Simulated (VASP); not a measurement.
# GdTl3 (Pm-3m) in VASP: further runs

GdTl3 is run at these levels: PBEsol; tasks: single point.

Program: VASP 6.6.1. These are calculated values, not measurements. Logs are shortened: lines on timing, memory, paths and dates and some standing lists are left out, and cuts for length are marked.

## (1) The cell of the first run

The structure is cubic, space group Pm-3m (No. 221). The conventional cell has a = 4.164 Å, b = 4.164 Å, c = 4.164 Å, α = 90.00°, β = 90.00°, γ = 90.00°. Gd (site symmetry m-3m) has 12 Tl at 2.94 Å within 3.9 Å. Within 3.9 Å of Tl (site symmetry 4/mmm) lie 4 Gd at 2.94 Å and 8 Tl at 2.94 Å.

## (2) Single point, PBEsol, collinear spin, ferromagnetic start (18.05 Å³/atom)

Input file INCAR:

```
SYSTEM = GdTl3
ALGO = Normal
EDIFF = 1E-7
ENCUT = 520
GGA = PS
ISIF = 2
ISMEAR = -1
ISPIN = 2
LASPH = .True.
LCHARG = .False.
LMAXMIX = 6
LORBIT = 11
LREAL = .False.
LWAVE = .False.
MAGMOM = 7 0 0 0
NBANDS = 40
NELM = 150
PREC = Accurate
SIGMA = 0.05
```

Input file KPOINTS:

```
k-points
0
Gamma
  6 6 6
  0 0 0
```

Input file POSCAR:

```
GdTl3
1.0
    4.1642697682      0.0000000000      0.0000000000
    0.0000000000      4.1642697682      0.0000000000
    0.0000000000      0.0000000000      4.1642697682
Gd Tl
1 3
Direct
    0.0000000000      0.0000000000      0.0000000000
    0.0000000000      0.5000000000      0.5000000000
    0.5000000000      0.0000000000      0.5000000000
    0.5000000000      0.5000000000      0.0000000000
```

Potentials or basis: VASP PAW PBE potentials, release 64 (Gd, Tl_d).

Command:

```bash
$ cat potpaw_PBE.64/Gd/POTCAR potpaw_PBE.64/Tl_d/POTCAR > POTCAR
$ mpirun -np 1 vasp_std > vasp.out
```

OUTCAR:

```text
SYSTEM = GdTl3
   EDIFF = 1E-7
   ENCUT = 520
   GGA = PS
   ISIF = 2
   ISMEAR = -1
   ISPIN = 2
   LASPH = .True.
   LORBIT = 11
   LREAL = .False.
   NELM = 150
   PREC = Accurate

 ion  position               nearest neighbor table
   1  0.000  0.000  0.000-   2 2.94   3 2.94   4 2.94   2 2.94   3 2.94   2 2.94   4 2.94   2 2.94
                             3 2.94   4 2.94   3 2.94   4 2.94
   2  0.000  0.500  0.500-   1 2.94   3 2.94   4 2.94   1 2.94   4 2.94   1 2.94   3 2.94   1 2.94
                             3 2.94   4 2.94   4 2.94   3 2.94
   3  0.500  0.000  0.500-   1 2.94   2 2.94   4 2.94   1 2.94   4 2.94   2 2.94   4 2.94   4 2.94
                             1 2.94   2 2.94   1 2.94   2 2.94
   4  0.500  0.500  0.000-   1 2.94   2 2.94   3 2.94   2 2.94   3 2.94   1 2.94   3 2.94   3 2.94
                             1 2.94   2 2.94   2 2.94   1 2.94

  LATTYP: Found a simple cubic cell.
 ALAT       =     4.1642697682

  Lattice vectors:

 A1 = (   4.1642697682,   0.0000000000,   0.0000000000)
 A2 = (   0.0000000000,   4.1642697682,   0.0000000000)
 A3 = (   0.0000000000,   0.0000000000,   4.1642697682)

Analysis of symmetry for initial positions (statically):
=====================================================================
 Subroutine PRICEL returns:
 Original cell was already a primitive cell.

 Routine SETGRP: Setting up the symmetry group for a
 simple cubic supercell.

 Subroutine GETGRP returns: Found 48 space group operations
 (whereof 48 operations were pure point group operations)
 out of a pool of 48 trial point group operations.

The static configuration has the point symmetry O_h .

Analysis of symmetry for dynamics (positions and initial velocities):
=====================================================================
 Subroutine PRICEL returns:
 Original cell was already a primitive cell.

 Routine SETGRP: Setting up the symmetry group for a
 simple cubic supercell.

 Subroutine GETGRP returns: Found 48 space group operations
 (whereof 48 operations were pure point group operations)
 out of a pool of 48 trial point group operations.

The dynamic configuration has the point symmetry O_h .

Analysis of structural, dynamic, and magnetic symmetry:
=====================================================================
 Subroutine PRICEL returns:
 Original cell was already a primitive cell.

 Routine SETGRP: Setting up the symmetry group for a
 simple cubic supercell.

 Subroutine GETGRP returns: Found 48 space group operations
 (whereof 48 operations were pure point group operations)
 out of a pool of 48 trial point group operations.

The overall configuration has the point symmetry O_h .

 Subroutine INISYM returns: Found 48 space group operations
 (whereof 48 operations are pure point group operations),
 and found     1 'primitive' translations

----------------------------------------------------------------------------------------

                                     Primitive cell

  volume of cell :      72.2132

  direct lattice vectors                    reciprocal lattice vectors
     4.164269768  0.000000000  0.000000000     0.240138141  0.000000000  0.000000000
     0.000000000  4.164269768  0.000000000     0.000000000  0.240138141  0.000000000
     0.000000000  0.000000000  4.164269768     0.000000000  0.000000000  0.240138141

  length of vectors
     4.164269768  4.164269768  4.164269768     0.240138141  0.240138141  0.240138141

  position of ions in fractional coordinates (direct lattice)
     0.000000000  0.000000000  0.000000000
     0.000000000  0.500000000  0.500000000
     0.500000000  0.000000000  0.500000000
     0.500000000  0.500000000  0.000000000

  ion indices of the primitive-cell ions
   primitive index   ion index
                 1           1
                 2           2
                 3           3
                 4           4

----------------------------------------------------------------------------------------

 KPOINTS: k-points

Automatic generation of k-mesh.
 Grid dimensions read from file:
 generate k-points for:    6    6    6

 Generating k-lattice:

  Cartesian coordinates                     Fractional coordinates (reciprocal lattice)
     0.040023023  0.000000000  0.000000000     0.166666667  0.000000000  0.000000000
     0.000000000  0.040023023  0.000000000     0.000000000  0.166666667  0.000000000
     0.000000000  0.000000000  0.040023023     0.000000000  0.000000000  0.166666667

  Length of vectors
     0.040023023  0.040023023  0.040023023

  Shift w.r.t. Gamma in fractional coordinates (k-lattice)
     0.000000000  0.000000000  0.000000000

 Subroutine IBZKPT returns following result:
 ===========================================

 Found     20 irreducible k-points:

 Following reciprocal coordinates:
            Coordinates               Weight
  0.000000  0.000000  0.000000      1.000000
  0.166667  0.000000  0.000000      6.000000
  0.333333  0.000000  0.000000      6.000000
  0.500000  0.000000  0.000000      3.000000
  0.166667  0.166667  0.000000     12.000000
  0.333333  0.166667  0.000000     24.000000
[... 12 lines left out ...]
  0.500000  0.500000  0.333333      6.000000
  0.500000  0.500000  0.500000      1.000000
   k-points           NKPTS =     20   k-points in BZ     NKDIM =     20   number of bands    NBANDS=     40
   number of dos      NEDOS =    301   number of ions     NIONS =      4
   total plane-waves  NPLWV =  32768
   dimension x,y,z NGX =    32 NGY =   32 NGZ =   32
   dimension x,y,z NGXF=    64 NGYF=   64 NGZF=   64
   ions per type =               1   3
   NGX,Y,Z   is equivalent  to a cutoff of  12.78, 12.78, 12.78 a.u.
   NGXF,Y,Z  is equivalent  to a cutoff of  25.55, 25.55, 25.55 a.u.
 SYSTEM =  GdTl3
   PREC   = accura    normal or accurate (medium, high low for compatibility)
   ISTART =      0    job   : 0-new  1-cont  2-samecut
   ICHARG =      2    charge: 1-file 2-atom 10-const
   ISPIN  =      2    spin polarized calculation?
   LNONCOLLINEAR =      F non collinear calculations
   LSORBIT =      F    spin-orbit coupling
   LASPH  =      T    aspherical Exc in radial PAW
   ENCUT  =  520.0 eV  38.22 Ry    6.18 a.u.   7.74  7.74  7.74*2*pi/ulx,y,z
   NELM   =    150;   NELMIN=  2; NELMDL= -5     # of ELM steps
   EDIFF  = 0.1E-06   stopping-criterion for ELM
   LREAL  =      F    real-space projection
   EDIFFG = 0.1E-05   stopping-criterion for IOM
   NSW    =      0    number of steps for IOM
   IBRION =     -1    ionic relax: 0-MD 1-quasi-New 2-CG
   NFREE  =      0    steps in history (QN), initial steepest desc. (CG)
   ISIF   =      2    stress and relaxation
   ISYM   =      2    0-nonsym 1-usesym 2-fastsym
   POTIM  = 0.5000    time-step for ionic-motion
   TEBEG  =    0.0;   TEEND  =   0.0 temperature during run
   PSTRESS=    0.0 pullay stress
   NELECT =      57.0000    total number of electrons
   NUPDOWN=      -1.0000    fix difference up-down
   EMIN   =  10.00;   EMAX   =-10.00  energy-range for DOS
   EFERMI =   0.00;   METHOD = LEGACY
   ISMEAR =    -1;   SIGMA  =   0.05  broadening in eV -4-tet -1-fermi 0-gaus
   EFERMI_NEDOS =   21; number of points for ismear=-14 and -15
   IALGO  =     38    algorithm
   IMIX   =      4    mixing-type and parameters
     AMIX     =   0.40;   BMIX     =  1.00
     AMIX_MAG =   1.60;   BMIX_MAG =  1.00
  volume/ion in A,a.u.               =      18.05       121.83
  Fermi-wavevector in a.u.,A,eV,Ry     =   1.512961  2.859081 31.144409  2.289050
  Thomas-Fermi vector in A             =   2.622815
   LORBIT       =     11    0 simple, 1 ext, 2 COOP (PROOUT), +10 PAW based schemes
   GGA     = PS    functional components
   LHFCALC =     F    Hartree Fock is set to
   AEXX    =    0.0000 exact exchange contribution
   IVDW    =     0    specifies the selected vdW correction
   LEPSILON=     F    determine dielectric tensor
   LRPA    =     F    only Hartree local field effects (RPA)
 spin polarized calculation
  energy-cutoff  :      520.00
  volume of cell :       72.21
 maximum number of plane-waves:      1980
 NGX is ok and might be reduce to    32
   NGX = 15   NGY = 15   NGZ = 15

 number of electron      56.9999996 magnetization       7.0167567

 Free energy of the ion-electron system (eV)
  ---------------------------------------------------
  ext. energy  EPLUGINS =         0.00000000
  ---------------------------------------------------
  free energy    TOTEN  =       -17.90748435 eV

  energy without entropy =      -17.89757282  energy(sigma->0) =      -17.90252858

 E-fermi :  11.0861     XC(G=0): -12.9790

 val. band max:       11.0349112606   @ k =   0.3333   0.0000   0.0000
 cond. band min:      11.1636997587   @ k =   0.5000   0.3333   0.0000
 fundamental gap:      0.1287884981
 Fermi energy:        11.0860693856

 spin component 1

 k-point     1 :       0.0000    0.0000    0.0000
  band No.  band energies     occupation
      1     -33.4705      1.00000
      2     -11.1212      1.00000
      3     -11.1212      1.00000
      4     -11.1212      1.00000
      5      -2.8787      1.00000
      6      -2.5021      1.00000
[... 32 lines left out ...]
     39      16.1187      0.00000
     40      16.1187      0.00000

 k-point     2 :       0.1667    0.0000    0.0000
  band No.  band energies     occupation
      1     -33.4689      1.00000
      2     -11.1908      1.00000
      3     -11.1314      1.00000
      4     -11.1314      1.00000
      5      -2.7295      1.00000
      6      -2.4612      1.00000
[... 763 lines left out ...]
     39      17.1486      0.00000
     40      20.6320      0.00000

 k-point    20 :       0.5000    0.5000    0.5000
  band No.  band energies     occupation
      1     -33.4581      1.00000
      2     -11.2359      1.00000
      3     -11.2359      1.00000
      4     -11.2359      1.00000
      5      -2.4268      1.00000
      6      -2.4268      1.00000
[... 32 lines left out ...]
     39      17.1132      0.00000
     40      21.6757      0.00000
 Fermi energy:        11.0860693856

 spin component 2

 k-point     1 :       0.0000    0.0000    0.0000
  band No.  band energies     occupation
      1     -30.3923      1.00000
      2      -8.9742      1.00000
      3      -8.9742      1.00000
      4      -8.9742      1.00000
      5      -2.8957      1.00000
      6      -2.5010      1.00000
[... 32 lines left out ...]
     39      16.5412      0.00000
     40      16.5412      0.00000

 k-point     2 :       0.1667    0.0000    0.0000
  band No.  band energies     occupation
      1     -30.3899      1.00000
      2      -9.0820      1.00000
      3      -8.9926      1.00000
      4      -8.9926      1.00000
      5      -2.7461      1.00000
      6      -2.4612      1.00000
[... 763 lines left out ...]
     39      17.8658      0.00000
     40      20.6702      0.00000

 k-point    20 :       0.5000    0.5000    0.5000
  band No.  band energies     occupation
      1     -30.3747      1.00000
      2      -9.1317      1.00000
      3      -9.1317      1.00000
      4      -9.1317      1.00000
      5      -2.4299      1.00000
      6      -2.4299      1.00000
[... 32 lines left out ...]
     39      18.0994      0.00000
     40      21.7758      0.00000

------------------------ aborting loop because EDIFF is reached ----------------------------------------

  FORCE on cell =-STRESS in cart. coord.  units (eV):
  Direction    XX          YY          ZZ          XY          YZ          ZX
  --------------------------------------------------------------------------------------
  -------------------------------------------------------------------------------------
  Total       22.4670028     22.4670028     22.4670028      0.0000000      0.0000000      0.0000000
  in kB      498.4701459    498.4701459    498.4701459      0.0000000      0.0000000      0.0000000
  external PRESSURE =     498.4701459 kB  Pullay stress =       0.0000000 kB

 VOLUME and BASIS-vectors are now :
 -----------------------------------------------------------------------------
  energy-cutoff  :      520.00
  volume of cell :       72.21
      direct lattice vectors                 reciprocal lattice vectors
     4.164269768  0.000000000  0.000000000     0.240138141  0.000000000  0.000000000
     0.000000000  4.164269768  0.000000000     0.000000000  0.240138141  0.000000000
     0.000000000  0.000000000  4.164269768     0.000000000  0.000000000  0.240138141

 POSITION                                       TOTAL-FORCE (eV/Angst)
 -----------------------------------------------------------------------------------
      0.00000      0.00000      0.00000         0.000000      0.000000      0.000000
      0.00000      2.08213      2.08213         0.000000      0.000000      0.000000
      2.08213      0.00000      2.08213         0.000000      0.000000      0.000000
      2.08213      2.08213      0.00000         0.000000      0.000000      0.000000
 -----------------------------------------------------------------------------------
    total drift:                                0.000000     -0.000000     -0.000000

  FREE ENERGIE OF THE ION-ELECTRON SYSTEM (eV)
  ---------------------------------------------------
  free  energy   TOTEN  =       -17.9074843503 eV

  energy  without entropy=      -17.8975728183  energy(sigma->0) =      -17.90252858

 total charge

# of ion       s       p       d       f       tot
--------------------------------------------------
    1        2.030   5.603   0.869   7.005  15.507
    2        1.113   0.866   9.676   0.000  11.654
    3        1.113   0.866   9.676   0.000  11.654
    4        1.113   0.866   9.676   0.000  11.654
--------------------------------------------------
tot          5.368   8.201  29.896   7.005  50.470

 magnetization (x)

# of ion       s       p       d       f       tot
--------------------------------------------------
    1       -0.003  -0.070   0.120   6.741   6.788
    2       -0.013  -0.001   0.003   0.000  -0.012
    3       -0.013  -0.001   0.003   0.000  -0.012
    4       -0.013  -0.001   0.003   0.000  -0.012
--------------------------------------------------
tot         -0.043  -0.074   0.129   6.741   6.753
```

Run time: 4.8 min. Hardware: 1 thread of Intel Xeon 8259CL, shared host; peak memory 0.27 GiB.

Results:

```
Free energy                                           : -17.9075 eV
Pressure                                              : 49.8 GPa
Band gap on the k mesh                                : zero (filled and empty bands overlap)
Net moment                                            : 7.02 μB per cell
Site moments                                          : Gd +6.79; Tl -0.01 μB
Valence electrons inside the program's atomic spheres : Gd 15.51; Tl 11.65
```

Levels at points of the mesh, in eV from the Fermi level:
Spin up:
```csv
k point,band 28,band 29,band 30,band 31,band 32,band 33,band 34,band 35,band 36,band 37
"(0.00, 0.00, 0.00)",-3.48,-3.48,-1.85,-1.85,-1.85,3.15,3.15,3.15,4.77,4.77
"(0.50, 0.00, 0.00)",-4.05,-2.17,-2.17,-1.88,-1.40,1.91,2.85,3.17,3.17,4.40
"(0.50, 0.50, 0.00)",-4.05,-4.05,-4.02,-0.72,-0.72,1.50,2.74,3.44,3.52,4.26
"(0.50, 0.50, 0.50)",-4.09,-4.09,-3.91,-2.52,-2.52,-2.52,3.84,3.84,5.13,6.03
```
Spin down:
| k point | band 22 | band 23 | band 24 | band 25 | band 26 | band 27 | band 28 | band 29 |
| --- | --- | --- | --- | --- | --- | --- | --- | --- |
| (0.00, 0.00, 0.00) | -3.35 | -1.99 | -1.99 | -1.99 | 0.72 | 0.72 | 0.72 | 1.03 |
| (0.50, 0.00, 0.00) | -2.50 | -1.91 | -1.91 | -1.04 | 0.77 | 0.77 | 1.00 | 1.08 |
| (0.50, 0.50, 0.00) | -6.52 | -4.66 | -0.29 | -0.29 | 0.87 | 0.87 | 0.96 | 1.05 |
| (0.50, 0.50, 0.50) | -5.99 | -5.53 | -2.25 | -2.25 | -2.25 | 0.99 | 0.99 | 0.99 |

Caveat: the cell stands under pressure; the PAW data sets were made with another functional, which shifts forces and pressure a little; spin-orbit coupling is left out, which moves the levels of the heavy elements; semilocal functionals describe open f shells poorly, which spoils levels, moments and volumes. The state reached can hang on the start; a lower one may exist.

[end of part 1 of 2]
